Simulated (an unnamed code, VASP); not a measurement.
# Cross-check of BP between VASP and the unnamed code

Aim: how closely do two programs agree when they are given the same cell, functional and k mesh? The structure shown comes from an earlier run, which isn't shown and may have moved the atoms alone. Other levels of theory on this material are compared in a session of their own.

Program: the unnamed code. Level of theory: plane waves, with VASP 6.6.1 beside it; LDA. Results are calculated unless marked as measured.

### 1. The starting structure

Symmetry: F-43m, No. 216, cubic system. The conventional cell has a = 4.491 Å, b = 4.491 Å, c = 4.491 Å, α = 90.00°, β = 90.00°, γ = 90.00°. Nearest to B lie 4 P at 1.94 Å. Nearest to P lie 4 B at 1.94 Å. Farther neighbours are not listed.

### 2. The unnamed code: elastic constants, LDA

The unnamed code runs on its default PAW (the set named soft_2) files.

Elastic constants are differences of stresses under small strains, so they test the stress and the mesh.

File input.yaml:

```yaml
crystal:
  lattice:
    - [0.0, 2.2453108095, 2.2453108095]
    - [2.2453108095, 0.0, 2.2453108095]
    - [2.2453108095, 2.2453108095, 0.0]
  atoms:
    - { symbol: B, position: [0.0, 0.0, 0.0] }
    - { symbol: P, position: [0.25, 0.25, 0.25] }
kpoints:
  mp_grid: { grid: [8, 8, 8] }
hamiltonian:
  xc: lda
scf:
  occupations: { method: gaussian, width: 0.02 }
output:
  forces: true
  stress: true
  eigenvalues: true
elastic:
  mode: relaxed_ion
  stencil: two_point
```

Command:

```console
$ dft run input.yaml --threads 4 --pin off --max-ram 8192MiB --backend cpu --events-out ev --progress --plain --runs-dir out
```

Numbers of over 12 decimals in the logs are rounded to 6 here.

Output:

```text
Engine: dft, x86_64-unknown-linux-gnu
Pseudopotentials: kind: paw
Pseudopotential: B, paw, valence charge 3, recommended cutoff 420 eV (normal), B.paw
Pseudopotential: P, paw, valence charge 5, recommended cutoff 420 eV (normal), P.paw
Functional definition: SPW92
  exchange = slater_x
  correlation = pw_c
Crystal: 2 atoms, lattice volume = 22.639 Å³
Basis set: ecut = 420 eV, 459 PW (Γ)
Bands: 8, of which v1, the nominal top of the filled ones, is band 4 counted from 1 (3 counted from 0)
Symmetry: 24 space group operations
Space group: F-43m (ITA 216), of the structure as read, at distance tolerance 2.8e-5 Å
k-points: 29 of 512 (time reversal used)
Non-local potential: B, projectors of the file, l = 0: 2, l = 1: 2, l = 2: 1
Non-local potential: P, projectors of the file, l = 0: 2, l = 1: 2, l = 2: 2
PAW form: soft (Blöchl's): semilocal exchange-correlation on the pseudo side does not see the compensation charge
PAW frozen core: B, regenerated for the run's functional, and the local potential with it (the file was generated under x = pbe(κ = 0.804, μ = 0.219515), c = pbe(β = 0.066725))
PAW frozen core: P, regenerated for the run's functional, and the local potential with it (the file was generated under x = pbe(κ = 0.804, μ = 0.219515), c = pbe(β = 0.066725))
PAW one-centre angular grid: B, 110 points (default); XC on 64 Gauss nodes
PAW one-centre angular grid: P, 110 points (default); XC on 64 Gauss nodes
Initial density: superposition of atomic densities (neutral atoms: chi_scale 0, normalization atom), corrected by the library's trained network
Initial wavefunctions: pseudopotential atomic-orbital guess
Functional: x = slater, c = lda
SCF iter   1: F=—  HF=-876.636754 eV  |F-HF|=—  |Δ(HF+E_count)|=         —  Δρ=5.33e-3  dr2=4.95e-3  ethr=1.77e-3  ⟨swp⟩=6.2  Hψ=2167  notcnv=0
preconditioner: auto → none  [insulator: Δε(μ)=1.175 eV  Ē_g=12.942 eV  σ=0.020 eV  W_gap=1.00  n_scr=0 (ndim 8)  ℏωp=22.1 eV  f_vac=0.000  D(μ)=0.00/eV (n_scr^D=0)  ε∞_Penn≈3.9]
SCF iter   2: F=—  HF=-876.635889 eV  |F-HF|=—  |Δ(HF+E_count)|=   8.65e-4  Δρ=2.38e-3  dr2=7.79e-4  ethr=6.19e-5  ⟨swp⟩=2.6  Hψ=634  notcnv=0
SCF iter   3: F=—  HF=-876.635715 eV  |F-HF|=—  |Δ(HF+E_count)|=   1.75e-4  Δρ=1.06e-3  dr2=1.18e-4  ethr=9.73e-6  ⟨swp⟩=2.7  Hψ=362  notcnv=0
SCF iter   4: F=—  HF=-876.635701 eV  |F-HF|=—  |Δ(HF+E_count)|=   1.34e-5  Δρ=4.68e-4  dr2=2.48e-5  ethr=1.48e-6  ⟨swp⟩=1.0  Hψ=232  notcnv=0
SCF iter   5: F=—  HF=-876.635697 eV  |F-HF|=—  |Δ(HF+E_count)|=   4.74e-6  Δρ=1.09e-4  dr2=1.70e-6  ethr=3.10e-7  ⟨swp⟩=1.0  Hψ=232  notcnv=0
SCF iter   6: F=—  HF=-876.635695 eV  |F-HF|=—  |Δ(HF+E_count)|=   1.52e-6  Δρ=1.55e-5  dr2=5.79e-8  ethr=2.12e-8  ⟨swp⟩=2.0  Hψ=339  notcnv=0
SCF iter   7: F=—  HF=-876.635695 eV  |F-HF|=—  |Δ(HF+E_count)|=   2.29e-7  Δρ=1.18e-6  dr2=2.22e-10  ethr=7.24e-10  ⟨swp⟩=2.2  Hψ=341  notcnv=0
SCF iter   8: F=—  HF=-876.635695 eV  |F-HF|=—  |Δ(HF+E_count)|=  5.51e-11  Δρ=1.80e-7  dr2=7.77e-12  ethr=2.78e-12  ⟨swp⟩=2.0  Hψ=317  notcnv=0
SCF iter   9: F=—  HF=-876.635695 eV  |F-HF|=—  |Δ(HF+E_count)|=  2.50e-12  Δρ=4.27e-8  dr2=5.05e-13  ethr=9.72e-14 (applied; sched 1.00e-12)  ⟨swp⟩=2.8  Hψ=387  notcnv=0
SCF iter  10: F=-876.635695 eV  HF=-876.635695 eV  |F-HF|=1.14e-13  |Δ(HF+E_count)|=  1.14e-13  Δρ=1.65e-9  dr2=3.78e-16  ethr=1.00e-12  ⟨swp⟩=5.0  Hψ=985  notcnv=0
SCF 1 converged in 10 iterations: F = -876.635695 eV  dr2 = 3.78e-16
  greatest PAW one-centre occupation: 0.772 electrons in one spin orbital (limit 2), on the P atom at site 1 (counted from 0), in its partial waves of l = 0
Crystal: 2 atoms, lattice volume = 22.594 Å³
Symmetry: 8 space group operations
k-points: 59 of 512 (time reversal used)
Initial density: handed on by an earlier stage of this run
Initial wavefunctions: those handed on with the density
iter 1 solved again at ethr=5.49e-7 eV; its pass at ethr=3.10e-3 eV (dr2=4.39e-5 eV) is discarded
SCF iter   1: F=—  HF=-876.635603 eV  |F-HF|=—  |Δ(HF+E_count)|=         —  Δρ=3.97e-4  dr2=4.40e-5  ethr=5.49e-7  ⟨swp⟩=2.1  Hψ=4417  notcnv=0
preconditioner: auto → none  [insulator: Δε(μ)=1.155 eV  Ē_g=12.961 eV  σ=0.020 eV  W_gap=1.00  n_scr=0 (ndim 8)  ℏωp=22.1 eV  f_vac=0.000  D(μ)=0.00/eV (n_scr^D=0)  ε∞_Penn≈3.9]
SCF iter   2: F=—  HF=-876.635588 eV  |F-HF|=—  |Δ(HF+E_count)|=   1.50e-5  Δρ=1.03e-4  dr2=2.24e-6  ethr=5.49e-7  ⟨swp⟩=2.4  Hψ=696  notcnv=0
SCF iter   3: F=—  HF=-876.635587 eV  |F-HF|=—  |Δ(HF+E_count)|=   7.98e-7  Δρ=3.82e-5  dr2=2.39e-7  ethr=2.80e-8  ⟨swp⟩=2.1  Hψ=709  notcnv=0
SCF iter   4: F=—  HF=-876.635588 eV  |F-HF|=—  |Δ(HF+E_count)|=   8.92e-7  Δρ=7.99e-6  dr2=5.97e-9  ethr=2.98e-9  ⟨swp⟩=2.0  Hψ=708  notcnv=0
SCF iter   5: F=—  HF=-876.635588 eV  |F-HF|=—  |Δ(HF+E_count)|=  9.05e-10  Δρ=2.18e-7  dr2=5.12e-12  ethr=7.46e-11  ⟨swp⟩=1.1  Hψ=475  notcnv=0
[...]
SCF iter   4: F=—  HF=-876.635635 eV  |F-HF|=—  |Δ(HF+E_count)|=  1.00e-11  Δρ=8.04e-8  dr2=6.52e-13  ethr=4.95e-12  ⟨swp⟩=1.1  Hψ=779  notcnv=0
SCF iter   5: F=—  HF=-876.635635 eV  |F-HF|=—  |Δ(HF+E_count)|=  3.41e-13  Δρ=3.45e-8  dr2=3.14e-13  ethr=1.00e-12  ⟨swp⟩=5.0  Hψ=2575  notcnv=0
SCF iter   6: F=-876.635635 eV  HF=-876.635635 eV  |F-HF|=2.27e-13  |Δ(HF+E_count)|=  2.27e-13  Δρ=7.80e-9  dr2=6.82e-15  ethr=1.00e-12  ⟨swp⟩=2.7  Hψ=2999  notcnv=0
SCF 5 converged in 6 iterations: F = -876.635635 eV  dr2 = 6.82e-15
relax step   2: F+E_penalty+E_count = -876.63563525 eV  Δ(F+E_penalty+E_count) = -4.893e-6 eV  max|allowed force component| = 8.371e-3 eV/Å  Δτ_max = 0.0002 Å  (6 SCF iters, accepted)
[...]
relax step   3: F+E_penalty+E_count = -876.63563701 eV  Δ(F+E_penalty+E_count) = -1.765e-6 eV  max|allowed force component| = 8.728e-8 eV/Å  Δτ_max = 0.0002 Å  (6 SCF iters, accepted)
[...]
relax step   1: F+E_penalty+E_count = -876.63563035 eV  Δ(F+E_penalty+E_count) = +0.000e0 eV  max|allowed force component| = 1.626e-2 eV/Å  Δτ_max = 0.0000 Å  (7 SCF iters, accepted)
[...]
relax step   2: F+E_penalty+E_count = -876.63563701 eV  Δ(F+E_penalty+E_count) = -6.657e-6 eV  max|allowed force component| = 1.194e-7 eV/Å  Δτ_max = 0.0004 Å  (6 SCF iters, accepted)
iter 1 solved again at ethr=1.00e-12 eV; its pass at ethr=3.10e-3 eV (dr2=4.68e-14 eV) is discarded
SCF iter   1: F=—  HF=-876.635637 eV  |F-HF|=—  |Δ(HF+E_count)|=         —  Δρ=1.61e-8  dr2=2.89e-14  ethr=1.00e-12  ⟨swp⟩=2.4  Hψ=7331  notcnv=0
SCF iter   2: F=-876.635637 eV  HF=-876.635637 eV  |F-HF|=0.00e0  |Δ(HF+E_count)|=  2.27e-13  Δρ=7.25e-9  dr2=3.67e-15  ethr=1.00e-12  ⟨swp⟩=4.1  Hψ=2203  notcnv=0
SCF 10 converged in 2 iterations: F = -876.635637 eV  dr2 = 3.67e-15
SCF converged after 10 iterations
Free energy (F): -876.635695 eV
Harris-Foulkes:  -876.635695 eV  (|F-HF|=1.14e-13)
Internal energy: -876.635695 eV  (E = F + TS)
E sigma→0 (E₀):  -876.635695 eV
Fermi energy:    10.080204 eV
--- Per-component energies (eV) ---
  E_band       = 23.235671
  E_kinetic    = 123.646767
  E_local      = -67.917809  (includes V_loc(G=0)·N_el)
  E_nonlocal   = 47.112616
  E_hartree    = 16.588893
  E_xc         = -94.957010
  E_vxc        = -101.256415  (∫ρ·V_xc dr)
  E_paw        = -612.768737  (= ΣΔE_a)
  E_vpaw       = -11.527275  (= ΣTr[D̂ρ^β])
  E_aug_tail   = -0.000000  (compensation charges beyond the density's cutoff)
  E_ewald      = -288.503601
  E_core_change = 0.163186  (= ΣΔE_core)
  E_smearing   = -0.000000  (= −TS)
  E_closure    = 0.000000  (closes the sum)
  Σ components = -876.635695   (vs F -876.635695, Δ=0.00e0)
--- Forces (eV/Å), atoms counted from 1 ---
  atom   1  B      0.00000000    -0.00000000     0.00000000
  atom   2  P     -0.00000000     0.00000000     0.00000000
  max |Σ_I F_I| component: 3.15e-16 eV/Å
--- Stress (GPa, compression-positive) ---
       -0.000299      -0.000000      -0.000000
        0.000000      -0.000299       0.000000
       -0.000000       0.000000      -0.000299
  P = ⅓ Tr σ = -0.0003 GPa (-0.003 kbar)
--- Band table (eV; the first three rows and the last of 29) ---
  k-point 0: bands = ["-6.1876", "9.4883", "9.4883", "9.4883", "12.9146", "12.9146", "12.9146", "17.3228"]
  k-point 1: bands = ["-5.8997", "7.6155", "9.0515", "9.0515", "13.4771", "13.5167", "13.5167", "18.0368"]
  k-point 2: bands = ["-5.0538", "4.5722", "8.3513", "8.3513", "13.6104", "14.2803", "14.2803", "19.2558"]
  k-point 28: bands = ["-0.8893", "1.4240", "3.6195", "3.8172", "14.7164", "16.2144", "16.8339", "17.1106"]
--- Elastic constants: 2 strain directions × 2 members + reference (group order 24) ---
  dense FFT box of the reference and of every strained cell: 24×24×24
  strains applied: 11, 23; error gains: componentwise 1.00 (the most a stress slope's error grows in a printed constant), spectral 1.73 (1 for all six strains in a standard setting)
  C = ∂σ_k/∂η_j (tension-positive GPa; Voigt order 11 22 33 23 13 12):
       357.643     84.300     84.300      0.000      0.000      0.000
        84.300    357.643     84.300     -0.000      0.000     -0.000
        84.300     84.300    357.643     -0.000     -0.000      0.000
        -0.000      0.000      0.000    193.986      0.000      0.000
        -0.000     -0.000      0.000     -0.000    193.986     -0.000
         0.000     -0.000      0.000     -0.000     -0.000    193.986
  reference stress σ⁰ (GPa):      0.000      0.000      0.000     -0.000      0.000      0.000
  C* (energy form; C + prestress term) asymmetry max|C*_kj − C*_jk| = 1.421e-14 GPa — a small one proves nothing (zero by symmetry where the batch's group is 432, −43m or m−3m); a large one is finite-difference/SCF noise where every solve meets its electron count
  moduli (Voigt/Reuss/Hill, GPa): K = 175.41/175.41/175.41   G = 171.06/166.12/168.59   E = 383.05   ν = 0.136
  mechanically stable: yes (min eigenvalue of sym C = 193.99 GPa)
  strain η (Voigt 11):  stress-route row diagonal C_11 = 357.64 GPa, energy-path curvature d²(F+E_count+ΔE)/dδ²/Ω₀ = 357.87 GPa
         δ    σ_11 (GPa)             F (eV)   n_scf  n_hpsi   n_pw
    -2.000e-3      -0.7166        -876.6355879       7   10524    459   relax 0 steps, max|allowed force component| 2.57e-16 eV/Å
     2.000e-3       0.7140        -876.6356129       5    8895    459   relax 0 steps, max|allowed force component| 7.98e-17 eV/Å
  strain η (Voigt 23):  stress-route row diagonal C_44 = 193.99 GPa, energy-path curvature d²(F+E_count+ΔE)/dδ²/Ω₀ = 193.99 GPa
         δ    σ_23 (GPa)             F (eV)   n_scf  n_hpsi   n_pw
    -2.000e-3      -0.3880        -876.6356370       2   10223    459   relax 3 steps, max|allowed force component| 8.73e-8 eV/Å
     2.000e-3       0.3880        -876.6356370       2   10135    459   relax 2 steps, max|allowed force component| 1.19e-7 eV/Å
```

Run time: 5.5 s. Hardware: 4 threads of Intel Xeon Platinum 8488C (Sapphire Rapids), shared host; peak memory 0.36 GiB.

(Continued in part 2 of 2.)

[Lines on the potential files, build, host, timing and source positions are cut from VASP's logs without a mark.]

[Logs are printed without paths, hosts, clocks, repeated set-up lines and the standing remarks that a program may print on its own settings, such as how far it seeks lower states.]

[Hosts, paths, dates, database ids (printed as entryN), source tags and the programs' standing remarks are cut or masked in the printed files.]

[VASP runs that did not converge can be left out without a line of their own.]
